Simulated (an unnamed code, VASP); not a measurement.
**One calculation of TePd3, two programs**

POSCAR

```
TePd3
1.0
   -2.2986809100      2.2986809100      3.2676985100
    2.2986809100     -2.2986809100      3.2676985100
    2.2986809100      2.2986809100     -3.2676985100
Te Pd
1 3
Direct
    0.0000000000      0.0000000000      0.0000000000
    0.7500000000      0.2500000000      0.5000000000
    0.2500000000      0.7500000000      0.5000000000
    0.5000000000      0.5000000000      0.0000000000
```

The input INCAR.step1:

```
PREC     = Accurate       # precision mode
ENCUT    = 520            # plane-wave cutoff, eV
ISMEAR   = 0              # smearing method
SIGMA    = 0.1            # smearing width, eV
LREAL    = F              # projectors in reciprocal space
LASPH    = T              # aspherical terms in the spheres
NELM     = 100            # most SCF steps
NBANDS   = 26             # bands
GGA      = PE             # functional
ALGO     = Normal         # electronic algorithm
EDIFF    = 1E-4           # SCF threshold, eV
LWAVE    = T              # write WAVECAR
LCHARG   = F              # write CHGCAR
```

File INCAR.step2:

```
PREC     = Accurate       # precision mode
ENCUT    = 520            # plane-wave cutoff, eV
EDIFF    = 1E-7           # SCF threshold, eV
ISMEAR   = 0              # smearing method
SIGMA    = 0.1            # smearing width, eV
LREAL    = F              # projectors in reciprocal space
LASPH    = T              # aspherical terms in the spheres
NELM     = 100            # most SCF steps
ALGO     = Normal         # electronic algorithm
ISIF     = 2              # what is computed and relaxed
LWAVE    = F              # write WAVECAR
LCHARG   = T              # write CHGCAR
METAGGA  = R2SCAN         # meta-GGA
LMIXTAU  = T            
LELF     = T              # ELF
LVHAR    = T            
NBANDS   = 26             # bands
ISTART   = 1
```

KPOINTS

```
Automatic mesh
0
Gamma
  6 6 6
```

Input for the unnamed code:

```yaml
crystal:
  lattice:
    - [-2.29868091, 2.29868091, 3.26769851]
    - [2.29868091, -2.29868091, 3.26769851]
    - [2.29868091, 2.29868091, -3.26769851]
  atoms:
    - { symbol: Te, position: [0.0, 0.0, 0.0] }
    - { symbol: Pd, position: [0.75, 0.25, 0.5] }
    - { symbol: Pd, position: [0.25, 0.75, 0.5] }
    - { symbol: Pd, position: [0.5, 0.5, 0.0] }
basis:
  ecutwfc: 500
kpoints:
  mp_grid: { grid: [6, 6, 6] }
hamiltonian:
  xc: r2scan
scf:
  occupations: { method: gaussian, width: 0.1 }
output:
  forces: true
  stress: true
  eigenvalues: true
```

The cell comes from a database or a generator and needn't be the stable form of this composition.

Alike in both runs: task single point; functional r2SCAN; k mesh 6 × 6 × 6; occupations gaussian, width 0.1 eV; no spin polarisation.

|  | VASP | unnamed code |
| --- | --- | --- |
| version | VASP 6.6.1 | unnamed code |
| potentials or method | VASP PAW PBE potentials, release 64 (Te, Pd) | scalar-relativistic, plane waves, PAW |
| plane-wave cutoff (eV) | 520 | 500 |
| valence electrons in the cell | 36 | 70 |

|  | VASP | unnamed code | unnamed code less VASP |
| --- | --- | --- | --- |
| gap on the k mesh at the Fermi level (eV) | none | none | - |
| pressure (GPa) | -3.3 | -3.6 | -0.29 |

A gap of «none» marks a metal or a gap that the smearing closes. The functional is the same, so the differences come from potentials, cutoffs and numerics. The two sets of potentials don't hold the same shells in valence.

Caveats: the PAW data sets were made with another functional, which shifts forces and pressure a little (VASP). Spin-orbit coupling is left out, which matters for the levels of Te.
